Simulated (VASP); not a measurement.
# NaLaMgWO6 (P1) in VASP: further runs

The runs below take NaLaMgWO6 through single point, with PBEsol.

Everything below comes from runs of VASP 6.6.1. Logs are shortened: lines on timing, memory, paths and dates and some standing lists are left out, and cuts for length are marked.

### 1 The cell of the first run

The typed cell holds 40 atoms: a = 8.010 Å, b = 8.010 Å, c = 8.039 Å, α = 90.04°, β = 89.96°, γ = 90.05°.

### 2 Single point, PBEsol

INCAR

```
PREC = Accurate ; ENCUT = 520
EDIFF = 1E-6 ; ISMEAR = -1
SIGMA = 0.05 ; LREAL = Auto
LASPH = T ; NELM = 60
ALGO = Normal ; ISIF = 2
LWAVE = F ; LCHARG = T
GGA = PS ; LELF = T
LVHAR = T ; NBANDS = 166
```

KPOINTS

```
regular mesh
0
Gamma
  1 1 1
```

POSCAR

```
NaLaMgWO6
1.0
   -5.6663280000     -5.6615680000      0.0000000000
    5.6663280000     -5.6615680000      0.0000000000
   -0.0078600000      0.0000000000      8.0385260000
Na La Mg W O
4 4 4 4 24
Direct
    1.0141146396      0.2444059681      0.9768706352
    0.0133821584      0.7246642627     -0.0308265471
    0.4675702539      0.7192387715      1.0224386909
    0.4934814294      0.2117119022     -0.0125396124
   -0.0252950778      0.2926238461      0.5130915792
    1.0389076148      0.7702908264      0.5507850569
    0.5139778753      0.7786675544      0.4730966846
    0.4877342451      0.2573596935      0.4608431944
    0.2373777510      0.5269511417      0.2312737435
    0.7271303205      0.4698525648      0.7480724700
    0.7587721003      0.9789973656      0.2504563648
    0.2622557641      0.0253324094      0.7524887025
    0.2619732277      0.5132537059      0.7426983504
    0.7379015998      0.4933297481      0.2259120640
    0.7423101013      0.9989213032      0.7688598631
    0.2373964978     -0.0088379077      0.2487396321
    0.2632470794      0.4972489528      0.9709118313
    0.2359238926      0.5672988189      0.5062370887
    0.2174396518      0.7394860620      0.7870472771
    0.0168128287      0.4744821623      0.7384935994
    0.4959419158      0.5170989944      0.2904512593
    0.7325775529      0.7248455497      0.2910857040
    0.2614397685      0.2698441443      0.6898155209
    0.4896006917      0.5275556862      0.7335175628
    0.9783468428      0.4941074313      0.2214585112
    0.7313110404      0.2795396639      0.2436640747
    0.7266454886      0.4372193630      0.4983003103
    0.7102014785      0.5194225409     -0.0020401750
    0.8126924906      0.9717601558      0.9961278971
    0.7275080922      0.0449280951      0.5060878076
    0.7285742509      0.2299058027      0.7863879522
    0.5168786941      0.9726379911      0.7737488191
    0.0154999831     -0.0457566187      0.2671758479
    0.2161417000      0.2345285030      0.2780733682
    0.7779277771      0.7769948168      0.6887456730
    0.9999079056      1.0421412228      0.7134641351
    0.4867040757     -0.0036576829      0.2989105217
    0.2800398259      0.7709587667      0.2299924140
    0.2609771710      0.9807812959      0.5020696580
    0.2366451318      0.0477283845      0.0299930609
```

Potentials or basis: VASP PAW PBE potentials, release 64 (Na_pv, La, Mg, W_sv, O).

Launch:

```
cat potpaw_PBE.64/Na_pv/POTCAR potpaw_PBE.64/La/POTCAR potpaw_PBE.64/Mg/POTCAR potpaw_PBE.64/W_sv/POTCAR potpaw_PBE.64/O/POTCAR > POTCAR
mpirun -np 1 vasp_gam > vasp.out
```

OUTCAR:

```text
PREC = Accurate
   ENCUT = 520
   EDIFF = 1E-6
   ISMEAR = -1
   LREAL = Auto
   LASPH = T
   NELM = 60
   ISIF = 2
   GGA = PS

 ion  position               nearest neighbor table
   1  0.014  0.244  0.977-  12 3.21
   2  0.013  0.725  0.969-  19 2.20   9 3.19
   3  0.468  0.719  0.022-  38 2.28   9 2.93
   4  0.493  0.212  0.987-  12 3.04
   5  0.975  0.293  0.513-  27 2.30  20 2.35  36 2.58  23 2.71  34 2.74  30 2.80  10 3.08  14 3.40
                            13 3.44   9 3.62
   6  0.039  0.770  0.551-  18 2.29  35 2.37  19 2.39  39 2.48  36 2.56  33 2.72  20 2.82  13 3.13
                            12 3.16  16 3.40  15 3.47   9 3.59
   7  0.514  0.779  0.473-  37 2.25  22 2.32  21 2.56  39 2.61  38 2.71  35 2.74  30 2.75  18 2.81
                            11 3.10  16 3.33  15 3.48  14 3.52   9 3.57  12 3.61
   8  0.488  0.257  0.461-  27 2.41  37 2.46  21 2.49  23 2.58  30 2.59  26 2.62  34 2.63  14 3.34
                            16 3.39  10 3.45   9 3.48  12 3.49  11 3.54  13 3.55
   9  0.237  0.527  0.231-  38 1.98  25 2.09  17 2.12  21 2.13  18 2.23  34 2.38   3 2.93   2 3.19
                             8 3.48   7 3.57   6 3.59   5 3.62
  10  0.727  0.470  0.748-  31 1.95  24 1.96  27 2.02  28 2.05  20 2.32  35 2.54   5 3.08   8 3.45

  11  0.759  0.979  0.250-  33 2.07  22 2.07  29 2.09  30 2.14  37 2.22  26 2.42   7 3.10   8 3.54

  12  0.262  0.025  0.752-  23 2.02  39 2.04  32 2.09  36 2.13  40 2.25  19 2.33   4 3.04   6 3.16
                             1 3.21   8 3.49   7 3.61
  13  0.262  0.513  0.743-  24 1.83  17 1.84  19 1.88  18 1.96  20 1.99  23 2.00   6 3.13   5 3.44
                             8 3.55
  14  0.738  0.493  0.226-  26 1.72  28 1.86  25 1.93  22 1.93  21 2.02  27 2.24   8 3.34   5 3.40
                             7 3.52
  15  0.742  0.999  0.769-  32 1.82  31 1.86  35 1.91  29 1.92  36 2.14  30 2.15   6 3.47   7 3.48

  16  0.237  0.991  0.249-  38 1.80  33 1.81  40 1.82  34 1.97  37 2.04  39 2.05   7 3.33   8 3.39
                             6 3.40
  17  0.263  0.497  0.971-  13 1.84   9 2.12
  18  0.236  0.567  0.506-  13 1.96   9 2.23   6 2.29   7 2.81
  19  0.217  0.739  0.787-  13 1.88   2 2.20  12 2.33   6 2.39
  20  0.017  0.474  0.738-  13 1.99  10 2.32   5 2.35   6 2.82
  21  0.496  0.517  0.290-  14 2.02   9 2.13   8 2.49   7 2.56
  22  0.733  0.725  0.291-  14 1.93  11 2.07   7 2.32
  23  0.261  0.270  0.690-  13 2.00  12 2.02   8 2.58   5 2.71
  24  0.490  0.528  0.734-  13 1.83  10 1.96
  25  0.978  0.494  0.221-  14 1.93   9 2.09
  26  0.731  0.280  0.244-  14 1.72  11 2.42   8 2.62
  27  0.727  0.437  0.498-  10 2.02  14 2.24   5 2.30   8 2.41
  28  0.710  0.519  0.998-  14 1.86  10 2.05
  29  0.813  0.972  0.996-  15 1.92  11 2.09
  30  0.728  0.045  0.506-  11 2.14  15 2.15   8 2.59   7 2.75   5 2.80
  31  0.729  0.230  0.786-  15 1.86  10 1.95
  32  0.517  0.973  0.774-  15 1.82  12 2.09
  33  0.015  0.954  0.267-  16 1.81  11 2.07   6 2.72
  34  0.216  0.235  0.278-  16 1.97   9 2.38   8 2.63   5 2.74
  35  0.778  0.777  0.689-  15 1.91   6 2.37  10 2.54   7 2.74
  36  1.000  0.042  0.713-  12 2.13  15 2.14   6 2.56   5 2.58
  37  0.487  0.996  0.299-  16 2.04  11 2.22   7 2.25   8 2.46
  38  0.280  0.771  0.230-  16 1.80   9 1.98   3 2.28   7 2.71
  39  0.261  0.981  0.502-  12 2.04  16 2.05   6 2.48   7 2.61
  40  0.237  0.048  0.030-  16 1.82  12 2.25

  LATTYP: Found a base centered monoclinic cell.
 ALAT       =    11.3326560000
 B/A-ratio  =     0.9991599498
 C/A-ratio  =     0.7093244375
 COS(beta)  =    -0.0009777907

  Lattice vectors:

 A1 = (   5.6663280000,  -5.6615680000,   0.0000000000)
 A2 = (   5.6663280000,   5.6615680000,   0.0000000000)
 A3 = (  -0.0078600000,   0.0000000000,   8.0385260000)

Analysis of symmetry for initial positions (statically):
=====================================================================
 Subroutine PRICEL returns:
 Original cell was already a primitive cell.

 Routine SETGRP: Setting up the symmetry group for a
 base centered monoclinic supercell.

 Subroutine GETGRP returns: Found  1 space group operations
 (whereof  1 operations were pure point group operations)
 out of a pool of  4 trial point group operations.

The static configuration has the point symmetry C_1 .

Analysis of symmetry for dynamics (positions and initial velocities):
=====================================================================
 Subroutine PRICEL returns:
 Original cell was already a primitive cell.

 Routine SETGRP: Setting up the symmetry group for a
 base centered monoclinic supercell.

 Subroutine GETGRP returns: Found  1 space group operations
 (whereof  1 operations were pure point group operations)
 out of a pool of  4 trial point group operations.

The dynamic configuration has the point symmetry C_1 .

 Subroutine INISYM returns: Found  1 space group operations
 (whereof  1 operations are pure point group operations),
 and found     1 'primitive' translations

----------------------------------------------------------------------------------------

                                     Primitive cell

  volume of cell :     515.7567

  direct lattice vectors                    reciprocal lattice vectors
    -5.666328000 -5.661568000  0.000000000    -0.088240568 -0.088314757 -0.000086281
     5.666328000 -5.661568000  0.000000000     0.088240568 -0.088314757  0.000086281
    -0.007860000  0.000000000  8.038526000     0.000000000  0.000000000  0.124400916

  length of vectors
     8.010032785  8.010032785  8.038529843     0.124843508  0.124843508  0.124400916

  position of ions in fractional coordinates (direct lattice)
     0.014114640  0.244405968  0.976870635
     0.013382158  0.724664263  0.969173453
     0.467570254  0.719238772  0.022438691
     0.493481429  0.211711902  0.987460388
     0.974704922  0.292623846  0.513091579
     0.038907615  0.770290826  0.550785057
[... 32 lines left out ...]
     0.260977171  0.980781296  0.502069658
     0.236645132  0.047728384  0.029993061

  ion indices of the primitive-cell ions
   primitive index   ion index
                 1           1
                 2           2
                 3           3
                 4           4
                 5           5
                 6           6
[... 32 lines left out ...]
                39          39
                40          40

----------------------------------------------------------------------------------------

 KPOINTS: regular mesh

Automatic generation of k-mesh.
 Grid dimensions read from file:
 generate k-points for:    1    1    1

 Generating k-lattice:

  Cartesian coordinates                     Fractional coordinates (reciprocal lattice)
    -0.088240568 -0.088314757 -0.000086281     1.000000000  0.000000000  0.000000000
     0.088240568 -0.088314757  0.000086281     0.000000000  1.000000000  0.000000000
     0.000000000  0.000000000  0.124400916     0.000000000  0.000000000  1.000000000

  Length of vectors
     0.124843508  0.124843508  0.124400916

  Shift w.r.t. Gamma in fractional coordinates (k-lattice)
     0.000000000  0.000000000  0.000000000

 Subroutine IBZKPT returns following result:
 ===========================================

 Found      1 irreducible k-points:

 Following reciprocal coordinates:
            Coordinates               Weight
  0.000000  0.000000  0.000000      1.000000
   k-points           NKPTS =      1   k-points in BZ     NKDIM =      1   number of bands    NBANDS=    166
   number of dos      NEDOS =    301   number of ions     NIONS =     40
   total plane-waves  NPLWV = 216000
   dimension x,y,z NGX =    60 NGY =   60 NGZ =   60
   dimension x,y,z NGXF=   120 NGYF=  120 NGZF=  120
   ions per type =               4   4   4   4  24
   NGX,Y,Z   is equivalent  to a cutoff of  12.45, 12.45, 12.41 a.u.
   NGXF,Y,Z  is equivalent  to a cutoff of  24.91, 24.91, 24.82 a.u.
 SYSTEM =  unknown system
   PREC   = accura    normal or accurate (medium, high low for compatibility)
   ISTART =      0    job   : 0-new  1-cont  2-samecut
   ICHARG =      2    charge: 1-file 2-atom 10-const
   ISPIN  =      1    spin polarized calculation?
   LNONCOLLINEAR =      F non collinear calculations
   LSORBIT =      F    spin-orbit coupling
   LASPH  =      T    aspherical Exc in radial PAW
   ENCUT  =  520.0 eV  38.22 Ry    6.18 a.u.  14.89 14.89 14.95*2*pi/ulx,y,z
   NELM   =     60;   NELMIN=  2; NELMDL= -5     # of ELM steps
   EDIFF  = 0.1E-05   stopping-criterion for ELM
   LREAL  =      T    real-space projection
   EDIFFG = 0.1E-04   stopping-criterion for IOM
   NSW    =      0    number of steps for IOM
   IBRION =     -1    ionic relax: 0-MD 1-quasi-New 2-CG
   NFREE  =      0    steps in history (QN), initial steepest desc. (CG)
   ISIF   =      2    stress and relaxation
   ISYM   =      2    0-nonsym 1-usesym 2-fastsym
   POTIM  = 0.5000    time-step for ionic-motion
   TEBEG  =    0.0;   TEEND  =   0.0 temperature during run
   PSTRESS=    0.0 pullay stress
   NELECT =     280.0000    total number of electrons
   NUPDOWN=      -1.0000    fix difference up-down
   EMIN   =  10.00;   EMAX   =-10.00  energy-range for DOS
   EFERMI =   0.00;   METHOD = LEGACY
   ISMEAR =    -1;   SIGMA  =   0.05  broadening in eV -4-tet -1-fermi 0-gaus
   EFERMI_NEDOS =   21; number of points for ismear=-14 and -15
   IALGO  =     38    algorithm
   IMIX   =      4    mixing-type and parameters
     AMIX     =   0.40;   BMIX     =  1.00
     AMIX_MAG =   1.60;   BMIX_MAG =  1.00
  volume/ion in A,a.u.               =      12.89        87.01
  Fermi-wavevector in a.u.,A,eV,Ry     =   1.335506  2.523741 24.267034  1.783577
  Thomas-Fermi vector in A             =   2.464205
   LORBIT       =      0    0 simple, 1 ext, 2 COOP (PROOUT), +10 PAW based schemes
   GGA     = PS    functional components
   LHFCALC =     F    Hartree Fock is set to
   AEXX    =    0.0000 exact exchange contribution
   IVDW    =     0    specifies the selected vdW correction
   LEPSILON=     F    determine dielectric tensor
   LRPA    =     F    only Hartree local field effects (RPA)
 non-spin polarized calculation
  energy-cutoff  :      520.00
  volume of cell :      515.76
 maximum number of plane-waves:      6951
 NGX is ok and might be reduce to    60
   NGX = 29   NGY = 29   NGZ = 29

 number of electron     280.0000071 magnetization

 Free energy of the ion-electron system (eV)
  ---------------------------------------------------
  ext. energy  EPLUGINS =         0.00000000
  ---------------------------------------------------
  free energy    TOTEN  =      -316.51159893 eV

  energy without entropy =     -316.51159893  energy(sigma->0) =     -316.51159893

 E-fermi :   5.1191     XC(G=0): -10.6245

 val. band max:        3.8613295760   @ k =   0.0000   0.0000   0.0000
 cond. band min:       6.7762845840   @ k =   0.0000   0.0000   0.0000
 fundamental gap:      2.9149550080
 Fermi energy:         5.1190712138

 k-point     1 :       0.0000    0.0000    0.0000
  band No.  band energies     occupation
      1     -70.7442      2.00000
      2     -70.7005      2.00000
      3     -70.6971      2.00000
      4     -70.4701      2.00000
      5     -35.2363      2.00000
      6     -35.0334      2.00000
[... 144 lines left out ...]
    151       7.8385      0.00000
    152       7.8989      0.00000
 [bands above 152 left out]

------------------------ aborting loop because EDIFF is reached ----------------------------------------

  FORCE on cell =-STRESS in cart. coord.  units (eV):
  Direction    XX          YY          ZZ          XY          YZ          ZX
  --------------------------------------------------------------------------------------
  -------------------------------------------------------------------------------------
  Total        1.6792978     -0.5189941    -11.7100132     -6.9889022      3.0237246      2.6866401
  in kB        5.2166710     -1.6122343    -36.3766845    -21.7107432      9.3930788      8.3459393
  external PRESSURE =     -10.9240826 kB  Pullay stress =       0.0000000 kB

 VOLUME and BASIS-vectors are now :
 -----------------------------------------------------------------------------
  energy-cutoff  :      520.00
  volume of cell :      515.76
      direct lattice vectors                 reciprocal lattice vectors
    -5.666328000 -5.661568000  0.000000000    -0.088240568 -0.088314757 -0.000086281
     5.666328000 -5.661568000  0.000000000     0.088240568 -0.088314757  0.000086281
    -0.007860000  0.000000000  8.038526000     0.000000000  0.000000000  0.124400916

 POSITION                                       TOTAL-FORCE (eV/Angst)
 -----------------------------------------------------------------------------------
      1.29723     -1.46363      7.85260        -0.033229     -0.005389      0.018972
      4.02274     -4.17850      7.79073         0.494200      0.335354      0.646134
      1.42586     -6.71920      0.18037        -0.247800     -0.207716     -0.500650
     -1.60436     -3.99250      7.93773         0.319291     -0.201740      0.116939
     -3.86893     -7.17507      4.12450        -2.216091      0.920760     -0.108914
      4.13993     -4.58133      4.42750         2.502498     -0.019658     -1.013620
[... 32 lines left out ...]
      4.07470     -7.03030      4.03590        -0.742139      0.600541      0.333358
     -1.07070     -1.61000      0.24110        -0.920210     -0.440882     -1.962960
 -----------------------------------------------------------------------------------
    total drift:                                0.014764      0.007453      0.000221

  FREE ENERGIE OF THE ION-ELECTRON SYSTEM (eV)
  ---------------------------------------------------
  free  energy   TOTEN  =      -316.5115989333 eV

  energy  without entropy=     -316.5115989333  energy(sigma->0) =     -316.51159893
```

Run time: 6.4 min. Hardware: 1 thread of AMD EPYC, shared host; peak memory 0.49 GiB.

What came out:

- Free energy: -316.5116 eV
- Pressure: -1.1 GPa
- Largest force: 6.150 eV/Å
- Band gap on the k mesh: 2.92 eV

Forces on the atoms (eV/Å):
```
Na  -0.033 -0.005  0.019
Na   0.494  0.335  0.646
Na  -0.248 -0.208 -0.501
Na   0.319 -0.202  0.117
La  -2.216  0.921 -0.109
La   2.502 -0.020 -1.014
La  -0.853  0.910  1.178
La  -0.101  0.201  0.456
Mg  -0.903  0.888 -0.050
Mg   0.561 -1.198  0.580
Mg  -0.116 -0.387 -0.167
Mg   0.512  0.775  0.445
W   -1.965  1.357  2.334
W    3.294 -4.049 -2.111
W   -2.265 -2.760  0.747
W    2.883 -2.049 -0.409
O   -0.510  0.639  1.331
O   -0.298  0.129 -0.786
O    1.488 -1.350 -1.193
O    1.326  0.753 -0.477
O   -0.606  0.724 -0.559
O    0.477 -1.165  0.367
O   -0.027 -1.226 -0.133
O   -0.133 -0.379 -1.043
O    0.654  0.064  1.000
O   -3.987  4.668 -0.370
O   -0.262 -1.114  0.376
O    0.050 -0.063  1.265
O    0.924  1.048 -1.631
O    0.150 -0.106  0.560
O    0.482 -0.146 -0.207
O    0.984  1.260  0.141
O    0.932  1.257  1.270
O    0.118 -1.388  1.529
O   -0.371  0.505  0.270
O    0.229  1.082 -0.151
O    0.266 -1.618 -1.822
O   -2.090  1.757 -0.264
O   -0.742  0.601  0.333
O   -0.920 -0.441 -1.963
```

Caveat: the k points lie up to 0.78 Å⁻¹ apart; the atoms stand as in a frame of molecular dynamics; the PAW data sets were made with another functional, which shifts forces and pressure a little; spin-orbit coupling is left out, which moves the levels of the heavy elements; an odd mesh through Γ misses points on the zone boundary, where band edges can lie.

(Continued in part 2 of 2.)
